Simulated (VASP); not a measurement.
**TiTeSe under changes of volume**

One of the cells (26.530 Å³/atom); the others are scaled copies at fixed shape and fractional positions:

```
Te Se Ti
1.0
     3.70953    0.00000    0.00000
    -1.85477    3.21255    0.00000
     0.00000    0.00000    6.67869
Te Se Ti
1 1 1
Direct
  0.66667 0.33333 0.25167
  0.33333 0.66667 0.76962
  0.00000 0.00000 0.97872
```

The cell comes from a database or a generator and needn't be the stable form of this composition.

| Property | Result |
| --- | --- |
| Program | VASP 6.6.1 |
| Functional | PBEsol |
| Potentials or basis | VASP PAW PBE potentials, release 64 (Te, Se, Ti_sv) |
| Cutoff | 520 eV |
| k mesh | 8 × 8 × 4 |
| Occupations | fermi-dirac, width 0.05 eV |
| Spin | no spin polarisation |

```csv
volume (Å³/atom),energy over the lowest point (meV/atom),pressure (GPa),largest force (eV/Å)
24.449,3.18,1.8,0.644
24.970,0.00,0.2,0.418
25.490,1.75,-1.3,0.208
26.530,?,?,?
27.050,31.91,-4.8,0.432
27.571,48.91,-5.7,0.589
```

Q: What does the run at 26.530 Å³/atom give?

A: Energy over the lowest point 18.14 meV/atom; pressure -3.7 GPa; largest force 0.264 eV/Å.

Worked out: A Birch-Murnaghan fit of order 3 (a polynomial in V^(-2/3)) to the other rows has its minimum at 25.03 Å³/atom with B0 = V·E''(V) = 72 GPa and B' = 4.2 at fixed shape and positions, which overstates the stiffness. It gives 18.15 meV/atom at 26.530 Å³/atom, against the run's 18.14, and -dE/dV = -3.7 GPa, against -3.7.

Energies are extrapolated to zero smearing.

Caveats: the PAW data sets were made with another functional, which shifts forces and pressure a little; this functional lacks dispersion, which binds the layers, so the pressure and a relaxed spacing across them are unreliable.

Timing: 6 timed runs behind this (PBEsol equation of state; inputs of 3 atoms) needed 48 to 72 s of wall time each (median 53 s), on one MPI rank of Intel Xeon Platinum 8488C (Sapphire Rapids). Launch command: `mpirun -np 1 vasp_std > vasp.out`. The hosts were shared with other jobs, which can slow a run.
